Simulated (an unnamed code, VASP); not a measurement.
**GeSe in two plane-wave programs**

Wanted: the spread between two codes on one cell, functional and k mesh. The structure shown is the end of the unnamed-code relaxation below.

Program: the unnamed code. Level of theory: plane waves, with VASP 6.6.1 beside it; PBE with D3(BJ). Results are calculated unless marked as measured.

## 1. Set-up

It takes space group Pnma (No. 62, orthorhombic). Conventional cell: a = 10.485 Å, b = 3.817 Å, c = 4.100 Å, α = 90.00°, β = 90.00°, γ = 90.00°. Nearest to Se lie 6 Ge at 2.56 to 3.16 Å. Nearest to Ge lie 6 Se at 2.56 to 3.16 Å and 2 Ge at 3.17 Å. Farther neighbours and most contacts between anions are not listed.

## 2. The unnamed code: relaxation, PBE with D3(BJ)

The unnamed code runs on its PAW soft_1 files.

This run makes the geometry at which the two programs are then compared.

File input.yaml:

```yaml
crystal:
  lattice:
    - [10.9723730628, 0.0, 0.0]
    - [0.0, 3.8797319083, 0.0]
    - [0.0, 0.0, 4.4208820076]
  atoms:
    - { symbol: Se, position: [0.8547563427, 0.25, 0.4979751915] }
    - { symbol: Se, position: [0.1452436573, 0.75, 0.5020248085] }
    - { symbol: Se, position: [0.6452436573, 0.75, -0.0020248085] }
    - { symbol: Se, position: [0.3547563427, 0.25, 0.0020248085] }
    - { symbol: Ge, position: [0.1236142818, 0.25, 0.1132236293] }
    - { symbol: Ge, position: [0.8763857182, 0.75, 0.8867763707] }
    - { symbol: Ge, position: [0.3763857182, 0.75, 0.6132236293] }
    - { symbol: Ge, position: [0.6236142818, 0.25, 0.3867763707] }
kpoints:
  mp_grid: { grid: [3, 7, 6] }
scf:
  occupations: { method: fermi_dirac, width: 0.02 }
hamiltonian:
  xc: pbe
  pseudopotentials: { kind: paw, paw: { folder: soft_1 } }
  dispersion: d3bj
basis:
  ecutwfc: 600
output:
  forces: true
  stress: true
  write_density: true
  write_potential: true
  elf: true
  volumetric_format: npy
relax:
  f_tol: 0.005
  max_steps: 70
  cell: { stress_tol: 0.02, p_target: 4 }
```

Started as:

```
$ dft run input.yaml --threads 4 --pin off --max-ram 10240MiB --backend cpu --events-out ev --progress --plain --runs-dir out
```

Numbers of over 12 decimals in the logs are rounded to 6 here.

The program printed:

```text
Engine: dft, aarch64-unknown-linux-gnu
Pseudopotentials: kind: paw
Pseudopotential: Se, paw, valence charge 16, recommended cutoff 420 eV (normal), soft_1/Se.paw
Pseudopotential: Ge, paw, valence charge 14, recommended cutoff 420 eV (normal), soft_1/Ge.paw
Functional definition: PBE
  parameter kappa = 0.804
  parameter beta = 0.066725
  exchange = pbe_x(kappa = kappa, mu = beta*pi^2/3)
  correlation = pbe_c(beta = beta)
Crystal: 8 atoms, lattice volume = 188.196 Å³
Basis set: ecut = 600 eV, 6281 PW (Γ), exchange–correlation on 180×64×72 points (8 copies of the dense FFT grid, shifted against one another)
Bands: 72, of which v1, the nominal top of the filled ones, is band 60 counted from 1 (59 counted from 0)
Symmetry: 8 space group operations
Space group: Pnma (ITA 62), of the structure as read, at distance tolerance 5.7e-5 Å
k-points: 32 of 126
Non-local potential: Se, projectors of the file, l = 0: 2, l = 1: 2, l = 2: 3, l = 3: 1
Non-local potential: Ge, projectors of the file, l = 0: 2, l = 1: 2, l = 2: 3, l = 3: 1
PAW form: soft (Blöchl's): semilocal exchange-correlation on the pseudo side does not see the compensation charge
PAW one-centre angular grid: Se, 590 points (default); XC on 64 Gauss nodes
PAW one-centre angular grid: Ge, 590 points (default); XC on 64 Gauss nodes
Initial density: superposition of atomic densities (chi_scale 0.1, normalization cell, long waves kept (reshape's long-wave potential 0.02 eV rms))
Initial wavefunctions: pseudopotential atomic-orbital guess
Functional: x = pbe(κ = 0.804, μ = 0.219515), c = pbe(β = 0.066725)
SCF iter   1: F=—  HF=-39061.932479 eV  |F-HF|=—  |Δ(HF+E_count)|=         —  Δρ=3.61e-2  dr2=3.30e0  ethr=3.10e-3  ⟨swp⟩=6.1  Hψ=7510  notcnv=0
preconditioner: auto → Resta (q_TF=auto, 2.531 Å⁻¹)  ε∞=4.6  [insulator: Δε(μ)=0.388 eV  Ē_g=8.967 eV  σ=0.020 eV  W_gap=1.00  n_scr=56 (ndim 8)  ℏωp=17.1 eV  f_vac=0.000  D(μ)=0.00/eV (n_scr^D=0)  ε∞_Penn≈4.6]
SCF iter   2: F=—  HF=-39061.228874 eV  |F-HF|=—  |Δ(HF+E_count)|=   7.04e-1  Δρ=1.87e-2  dr2=9.11e-1  ethr=2.75e-3  ⟨swp⟩=2.0  Hψ=2860  notcnv=0  defer=179
SCF iter   3: F=—  HF=-39061.000040 eV  |F-HF|=—  |Δ(HF+E_count)|=   2.29e-1  Δρ=3.57e-3  dr2=3.21e-2  ethr=7.59e-4  ⟨swp⟩=3.8  Hψ=3676  notcnv=0  defer=179
SCF iter   4: F=—  HF=-39060.977943 eV  |F-HF|=—  |Δ(HF+E_count)|=   2.21e-2  Δρ=1.63e-3  dr2=5.00e-3  ethr=2.68e-5  ⟨swp⟩=3.0  Hψ=3827  notcnv=0  defer=179
SCF iter   5: F=—  HF=-39060.980254 eV  |F-HF|=—  |Δ(HF+E_count)|=   2.31e-3  Δρ=3.21e-4  dr2=2.57e-4  ethr=4.16e-6  ⟨swp⟩=2.0  Hψ=3610  notcnv=0  defer=179
SCF iter   6: F=—  HF=-39060.980304 eV  |F-HF|=—  |Δ(HF+E_count)|=   5.04e-5  Δρ=1.44e-4  dr2=3.83e-5  ethr=2.14e-7  ⟨swp⟩=2.0  Hψ=4045  notcnv=0  defer=179
SCF iter   7: F=—  HF=-39060.980365 eV  |F-HF|=—  |Δ(HF+E_count)|=   6.08e-5  Δρ=4.60e-5  dr2=4.99e-6  ethr=3.19e-8  ⟨swp⟩=2.0  Hψ=4220  notcnv=0  defer=179
SCF iter   8: F=—  HF=-39060.980371 eV  |F-HF|=—  |Δ(HF+E_count)|=   6.22e-6  Δρ=1.06e-5  dr2=2.35e-7  ethr=4.15e-9  ⟨swp⟩=3.0  Hψ=4045  notcnv=0  defer=179
SCF iter   9: F=-39060.980372 eV  HF=-39060.980372 eV  |F-HF|=6.40e-9  |Δ(HF+E_count)|=   3.76e-7  Δρ=1.93e-6  dr2=7.10e-9  ethr=8.33e-11  ⟨swp⟩=8.0  Hψ=13047  notcnv=0
[...]
SCF iter   3: F=—  HF=-39060.600818 eV  |F-HF|=—  |Δ(HF+E_count)|=   1.48e-7  Δρ=5.70e-7  dr2=1.72e-10  ethr=4.94e-12  ⟨swp⟩=2.0  Hψ=3586  notcnv=0
SCF iter   4: F=—  HF=-39060.600818 eV  |F-HF|=—  |Δ(HF+E_count)|=  5.89e-10  Δρ=1.35e-7  dr2=1.99e-11  ethr=1.00e-12  ⟨swp⟩=3.0  Hψ=4865  notcnv=0
iter 5 did not close the SCF: its close was put off for the readings that it lacked (scf_convergence_deferred on its scf_iter line)
SCF iter   5: F=-39060.600818 eV  HF=-39060.600818 eV  |F-HF|=1.46e-11  |Δ(HF+E_count)|=  7.28e-12  Δρ=5.14e-8  dr2=2.01e-12  ethr=1.00e-12  ⟨swp⟩=1.0  Hψ=2304  notcnv=0
iter 6 did not close the SCF: its close was put off for the readings that it lacked (scf_convergence_deferred on its scf_iter line)
SCF iter   6: F=-39060.600818 eV  HF=-39060.600818 eV  |F-HF|=7.28e-12  |Δ(HF+E_count)|=  7.28e-12  Δρ=8.65e-9  dr2=8.90e-14  ethr=1.00e-12  ⟨swp⟩=1.0  Hψ=2304  notcnv=0
iter 7 did not close the SCF: its close was put off for the readings that it lacked (scf_convergence_deferred on its scf_iter line)
SCF iter   7: F=-39060.600818 eV  HF=-39060.600818 eV  |F-HF|=7.28e-12  |Δ(HF+E_count)|=  1.46e-11  Δρ=2.48e-9  dr2=6.20e-15  ethr=1.00e-12  ⟨swp⟩=1.0  Hψ=2304  notcnv=0
iter 8 did not close the SCF: its close was put off for the readings that it lacked (scf_convergence_deferred on its scf_iter line)
SCF iter   8: F=-39060.600818 eV  HF=-39060.600818 eV  |F-HF|=7.28e-12  |Δ(HF+E_count)|=  7.28e-12  Δρ=9.47e-10  dr2=1.26e-15  ethr=1.00e-12  ⟨swp⟩=1.0  Hψ=2304  notcnv=0
SCF iter   9: F=-39060.600818 eV  HF=-39060.600818 eV  |F-HF|=0.00e0  |Δ(HF+E_count)|=    0.00e0  Δρ=1.99e-10  dr2=5.96e-17  ethr=1.00e-12  ⟨swp⟩=2.0  Hψ=5199  notcnv=0
SCF 9 converged in 9 iterations: F = -39060.600818 eV  dr2 = 5.96e-17
relax step   9: F+E_penalty+E_count = -39060.60081777 eV  Δ(F+E_penalty+E_count) = +1.892e-4 eV  max|allowed force component| = 1.474e-3 eV/Å  Δτ_max = 0.0000 Å  P = +4.007 GPa  Ω = 164.083 Å³  stress off target by 1.08e-2 GPa  SCF on the basis re-selected at this cell (its energy is not comparable with the rows above)  (9 SCF iters)
basis re-selected at this cell: Δ(F+E_penalty+E_count) = +1.892e-4 eV, ΔP = +0.000 GPa vs the last step (what re-selecting the basis moved, of the pressure what is left beyond the Pulay correction that the steps carried, after the strain that the cell walked since its last selection, with what the two solves' SCF thresholds leave and, on support functions, any second-order correction that the steps lacked; it is no m [...]
dispersion: the relaxed geometry stands within reach of a switch of an atom's C6, across which e_disp changes (each atom's share, over what another start of this relaxation can change, counted as every distance, since the cell relaxes too: site 4 (Ge), some 0.03 eV, crossed with farther neighbours; site 5 (Ge), some 0.03 eV, crossed with farther neighbours; site 6 (Ge), some 0.03 eV, crossed with farther neighbours; site 7 (Ge), some 0.03 eV, crossed with farther neighbours; some 0.12 eV in sum): a start on the other side of the switch can end at another minimum, lower or higher, and the walk did not compare the two: [rest of the remark cut]
SCF converged after 9 iterations
Free energy (F): -39060.600818 eV
Harris-Foulkes:  -39060.600818 eV  (|F-HF|=0.00e0)
Internal energy: -39060.600260 eV  (E = F + TS)
E sigma→0 (E₀):  -39060.600539 eV
Entropy (-TS):   -0.000558 eV (-0.070 meV/atom)
Fermi energy:    10.298947 eV
--- Per-component energies (eV) ---
  E_band       = -1926.503987
  E_kinetic    = 814.869342
  E_local      = -17678.711535  (includes V_loc(G=0)·N_el)
  E_nonlocal   = -564.715220
  E_hartree    = 9003.173763
  E_xc         = -632.905560
  E_vxc        = -628.534689  (∫ρ·V_xc dr)
  E_paw        = -16549.586049  (= ΣΔE_a)
  E_vpaw       = -1875.759405  (= ΣTr[D̂ρ^β])
  E_aug_tail   = -0.000005  (compensation charges beyond the density's cutoff)
  E_ewald      = -13449.725799
  E_disp       = -2.999197  (pairwise vdW)
  E_smearing   = -0.000558  (= −TS)
  E_closure    = -0.000000  (closes the sum)
  Σ components = -39060.600818   (vs F -39060.600818, Δ=0.00e0)
--- Forces (eV/Å), atoms counted from 1 ---
  atom   1  Se     0.00147384     0.00000000    -0.00011859
  atom   2  Se    -0.00147384     0.00000000     0.00011859
  atom   3  Se    -0.00147384     0.00000000    -0.00011859
  atom   4  Se     0.00147384     0.00000000     0.00011859
  atom   5  Ge     0.00053160    -0.00000000     0.00029412
  atom   6  Ge    -0.00053160     0.00000000    -0.00029412
  atom   7  Ge    -0.00053160    -0.00000000     0.00029412
  atom   8  Ge     0.00053160     0.00000000    -0.00029412
  max |Σ_I F_I| component: 0.00e0 eV/Å
--- Stress (GPa, compression-positive) ---
        4.005712      -0.000000       0.000000
       -0.000000       4.010766      -0.000000
        0.000000      -0.000000       4.004489
  P = ⅓ Tr σ = 4.0070 GPa (40.070 kbar)
--- Band table (eV; the first three rows and the last of 32) ---
  k-point 0: bands = [... 56 lower, 8.5394, 8.6931, 9.2085, 9.7042, 10.3158, 13.0251, 13.0597, 13.0832, ... 8 higher]
  k-point 1: bands = [... 56 lower, 8.6060, 8.8524, 9.2910, 9.7280, 10.3736, 12.3501, 12.7938, 12.9427, ... 8 higher]
  k-point 2: bands = [... 56 lower, 8.6292, 9.4716, 9.5193, 10.2678, 11.0584, 11.0747, 11.5307, 11.5894, ... 8 higher]
  k-point 31: bands = [... 56 lower, 7.9350, 7.9350, 8.5404, 8.5404, 12.3171, 12.3171, 13.0119, 13.0119, ... 8 higher]
--- Relaxed structure (8 steps of the walk, 8 accepted, 1 SCFs on fresh bases) ---
  F+E_penalty+E_count = -39060.60081777 eV   max|allowed force component| = 1.474e-3 eV/Å   (the final SCF, on the basis selected at the relaxed cell)
  cell:  # Å, volume = 164.0835 Å³
    - [10.484772, 0, 0]
    - [0, 3.817226, 0]
    - [0, 0, 4.099756]
  atoms:
    - { symbol: Se, position: [0.857352, 0.250000, 0.491322] }
    - { symbol: Se, position: [0.142648, 0.750000, 0.508678] }
    - { symbol: Se, position: [0.642648, 0.750000, -0.00867783] }
    - { symbol: Se, position: [0.357352, 0.250000, 0.00867783] }
    - { symbol: Ge, position: [0.115371, 0.250000, 0.092229] }
    - { symbol: Ge, position: [0.884629, 0.750000, 0.907771] }
    - { symbol: Ge, position: [0.384629, 0.750000, 0.592229] }
    - { symbol: Ge, position: [0.615371, 0.250000, 0.407771] }
```

Together with a second run for the bands (not shown), it took 2.2 min on 4 threads of Arm Neoverse V1, shared host.

The column dr2 measures how far the density is from self-consistency, as an energy; F and HF (Harris–Foulkes) agree once it is small.

## 3. VASP: single point, PBE with D3(BJ), pair 1

The same cell, functional, mesh and smearing now go to VASP, with its own data sets.

Lines of VASP's logs that name or quote its potential files are left out.

File INCAR:

```
SYSTEM = GeSe
PREC = Accurate
ENCUT = 500
EDIFF = 1E-06
NELM = 120
ISMEAR = -1
SIGMA = 0.02
LREAL = .FALSE.
ALGO = Normal
GGA = PE
IVDW = 12
NBANDS = 49
LORBIT = 11
LWAVE = .FALSE.
LCHARG = .FALSE.
ISIF = 2
LASPH = .TRUE.
GGA_COMPAT = .FALSE.
KPAR = 2
```

File POSCAR:

```
GeSe
1.0
   10.4847715132      0.0000000000      0.0000000000
    0.0000000000      3.8172257028      0.0000000000
    0.0000000000      0.0000000000      4.0997559405
Se Ge
4 4
Direct
    0.8573524525      0.2500000000      0.4913221746
    0.1426475475      0.7500000000      0.5086778254
    0.6426475475      0.7500000000      0.9913221746
    0.3573524525      0.2500000000      0.0086778254
    0.1153705791      0.2500000000      0.0922285217
    0.8846294209      0.7500000000      0.9077714783
    0.3846294209      0.7500000000      0.5922285217
    0.6153705791      0.2500000000      0.4077714783
```

File KPOINTS:

```
Automatic mesh
0
Gamma
3 7 6
0 0 0
```

PAW data sets: Se and Ge_d (PBE family, release 64).

Started as:

```
$ mpirun -np 2 vasp_std
```

The program printed:

```text
[banner, memory and clock lines left out]
running    2 mpi-ranks, on    1 nodes
 distrk:  each k-point on    1 cores,    2 groups
 distr:  one band on    1 cores,    1 groups

 POSCAR found type information on POSCAR SeGe
 POSCAR found :  2 types and       8 ions
 LDA part: xc-table for (Slater+PW92), standard interpolation
 POSCAR, INCAR and KPOINTS ok, starting setup
 FFT: planning ... GRIDC
 FFT: planning ... GRID_SOFT
 FFT: planning ... GRID
 WAVECAR not read
 entering main loop
       N       E                     dE             d eps       ncg     rms          rms(c)
DAV:   1     0.927412790442E+03    0.92741E+03   -0.35113E+04  3926   0.357E+03
DAV:   2     0.154057323997E+03   -0.77336E+03   -0.73997E+03  3136   0.994E+02
DAV:   3    -0.189876396047E+02   -0.17304E+03   -0.16462E+03  3599   0.232E+02
DAV:   4    -0.331944805696E+02   -0.14207E+02   -0.13930E+02  3830   0.721E+01
DAV:   5    -0.336253919704E+02   -0.43091E+00   -0.42932E+00  3557   0.136E+01    0.726E+00
DAV:   6    -0.333483625056E+02    0.27703E+00   -0.53482E-01  4411   0.428E+00    0.448E+00
DAV:   7    -0.333375209158E+02    0.10842E-01   -0.29124E-01  4028   0.214E+00    0.916E-01
DAV:   8    -0.333322673273E+02    0.52536E-02   -0.40667E-02  4155   0.149E+00    0.217E-01
DAV:   9    -0.333326057682E+02   -0.33844E-03   -0.44251E-03  3846   0.484E-01    0.731E-02
DAV:  10    -0.333326336666E+02   -0.27898E-04   -0.34126E-04  3765   0.110E-01    0.291E-02
DAV:  11    -0.333326552751E+02   -0.21608E-04   -0.53732E-05  3725   0.442E-02    0.125E-02
DAV:  12    -0.333326497145E+02    0.55606E-05   -0.19908E-05  4029   0.285E-02    0.381E-03
DAV:  13    -0.333326497670E+02   -0.52478E-07   -0.28860E-06  2817   0.106E-02
   1 F= -.36331120E+02 E0= -.36330814E+02  d E =-.613493E-03
```

From OUTCAR (step 3):

```text
ion  position               nearest neighbor table
   1  0.857  0.250  0.491-   8 2.56   6 2.58   6 2.58
   2  0.143  0.750  0.509-   7 2.56   5 2.58   5 2.58
   3  0.643  0.750  0.991-   6 2.56   8 2.58   8 2.58
   4  0.357  0.250  0.009-   5 2.56   7 2.58   7 2.58
   5  0.115  0.250  0.092-   4 2.56   2 2.58   2 2.58
   6  0.885  0.750  0.908-   3 2.56   1 2.58   1 2.58
   7  0.385  0.750  0.592-   2 2.56   4 2.58   4 2.58
   8  0.615  0.250  0.408-   1 2.56   3 2.58   3 2.58

  LATTYP: Found a simple orthorhombic cell.
 ALAT       =     3.8172257028
 B/A-ratio  =     1.0740145487
 C/A-ratio  =     2.7466993910

 Subroutine GETGRP returns: Found  8 space group operations
 (whereof  2 operations were pure point group operations)

The static configuration has the point symmetry S_2 .
 The point group associated with its full space group is D_2h.

 Found     32 irreducible k-points:

   k-points           NKPTS =     32   k-points in BZ     NKDIM =     32   number of bands    NBANDS=     49

   dimension x,y,z NGX =    80 NGY =   28 NGZ =   30
   dimension x,y,z NGXF=   160 NGYF=   56 NGZF=   60

   ENCUT  =  500.0 eV  36.75 Ry    6.06 a.u.  19.12  6.96  7.47*2*pi/ulx,y,z

   NELECT =      80.0000    total number of electrons

 k-points in reciprocal lattice and weights: Automatic mesh
   0.00000000  0.00000000  0.00000000       0.008
   0.33333333  0.00000000  0.00000000       0.016
   0.00000000  0.14285714  0.00000000       0.016
   0.33333333  0.14285714  0.00000000       0.032
   0.00000000  0.28571429  0.00000000       0.016
   0.33333333  0.28571429  0.00000000       0.032
   0.00000000  0.42857143  0.00000000       0.016
   0.33333333  0.42857143  0.00000000       0.032
   0.00000000  0.00000000  0.16666667       0.016
[...]
0.00000000  0.42857143  0.50000000       0.016
   0.33333333  0.42857143  0.50000000       0.032

 average (electrostatic) potential at core
       1 -52.9172       2 -52.9172       3 -52.9172       4 -52.9172       5 -73.7970
       6 -73.7970       7 -73.7970       8 -73.7970

 E-fermi :   5.7793

 k-point     1 :       0.0000    0.0000    0.0000
  band No.  band energies     occupation
    ...
     37       4.0180      2.00000
     38       4.1778      2.00000
     39       4.6917      2.00000
     40       5.1887      2.00000
     41       5.7919      0.69343
     42       8.4996      0.00000
     43       8.5307      0.00000
     44       8.5549      0.00000
     45       8.8308      0.00000
     46       9.2443      0.00000
    ...

 k-point     2 :       0.3333    0.0000    0.0000
  band No.  band energies     occupation
    ...
     36       3.3015      2.00000
     37       3.3351      2.00000
     38       3.8028      2.00000
     39       4.9185      2.00000
     40       5.1547      2.00000
     41       7.2983      0.00000
     42       8.0318      0.00000
     43       8.1053      0.00000
     44       8.7564      0.00000
     45       9.3081      0.00000
    ...

 k-point     3 :       0.0000    0.1429    0.0000
  band No.  band energies     occupation
    ...
     36       3.7008      2.00000
     37       3.8131      2.00000
     38       4.5651      2.00000
     39       4.7685      2.00000
     40       5.0034      2.00000
     41       6.0019      0.00003
     42       7.9237      0.00000
     43       8.5225      0.00000
     44       8.9024      0.00000
     45       8.9194      0.00000
    ...

 Edisp (eV)   -2.99847

  Total       4.19047     4.16758     4.14199     0.00000     0.00000     0.00000
  in kB      40.91749    40.69397    40.44411     0.00000     0.00000     0.00000
  external pressure =       40.69 kB  Pullay stress =        0.00 kB

  energy-cutoff  :      500.00
  volume of cell :      164.08
      direct lattice vectors                 reciprocal lattice vectors
    10.484771513  0.000000000  0.000000000     0.095376423  0.000000000  0.000000000
     0.000000000  3.817225703  0.000000000     0.000000000  0.261970362  0.000000000
     0.000000000  0.000000000  4.099755940     0.000000000  0.000000000  0.243916959

 POSITION                                       TOTAL-FORCE (eV/Angst)
 -----------------------------------------------------------------------------------
      8.98914      0.95431      2.01430         0.010933      0.000000     -0.010595
      1.49563      2.86292      2.08545        -0.010933     -0.000000      0.010595
      6.73801      2.86292      4.06418        -0.010933     -0.000000     -0.010595
      3.74676      0.95431      0.03558         0.010933      0.000000      0.010595
      1.20963      0.95431      0.37811        -0.013690      0.000000     -0.011219
      9.27514      2.86292      3.72164         0.013690     -0.000000      0.011219
      4.03275      2.86292      2.42799         0.013690     -0.000000     -0.011219
      6.45202      0.95431      1.67176        -0.013690      0.000000      0.011219
 -----------------------------------------------------------------------------------
    total drift:                               -0.000000     -0.000000      0.000000

  FREE ENERGIE OF THE ION-ELECTRON SYSTEM (eV)
  ---------------------------------------------------
  free  energy   TOTEN  =       -36.3311203625 eV

  energy  without entropy=      -36.3305068692  energy(sigma->0) =      -36.33081362

 total charge
# of ion       s       p       d       tot
------------------------------------------
    1        1.477   2.328   0.043   3.848
    2        1.477   2.328   0.043   3.848
    3        1.477   2.328   0.043   3.848
    4        1.477   2.328   0.043   3.848
    5        1.312   0.821  10.039  12.172
    6        1.312   0.821  10.039  12.172
    7        1.312   0.821  10.039  12.172
    8        1.312   0.821  10.039  12.172
--------------------------------------------------
tot         11.157  12.596  40.327  64.080

[... 3 further parts left out ...]
```

The run ends at a pressure of 4.07 GPa, with forces up to 0.018 eV/Å.

## 4. Side by side

Known differences besides the potentials themselves: the data sets hold 120 valence electrons in the unnamed code (on its PAW soft_1 files) and 80 in VASP; the cutoff is 600 eV in the unnamed code and 500 eV in VASP; the unnamed code's pressure holds a Pulay correction, VASP's none. Total energies have different zeros and are not compared.

Compared:

```
              quantity  unnamed  VASP  difference
        pressure (GPa)    4.01   4.07       -0.06
gap on the k mesh (eV)   0.048  0.040      +0.008
```

The largest component of a force difference here is 14 meV/Å. A gap on the mesh is an upper bound, since the band edges may lie between its points.

(Part 1 of 2 ends here.)

[Lines on the potential files, build, host, timing and source positions are cut from VASP's logs without a mark.]

[Logs are printed without paths, hosts, clocks, repeated set-up lines and the standing remarks that a program may print on its own settings, such as how far it seeks lower states.]

[Hosts, paths, dates, database ids (printed as entryN), source tags and the programs' standing remarks are cut or masked in the printed files.]

[VASP runs that did not converge can be left out without a line of their own.]
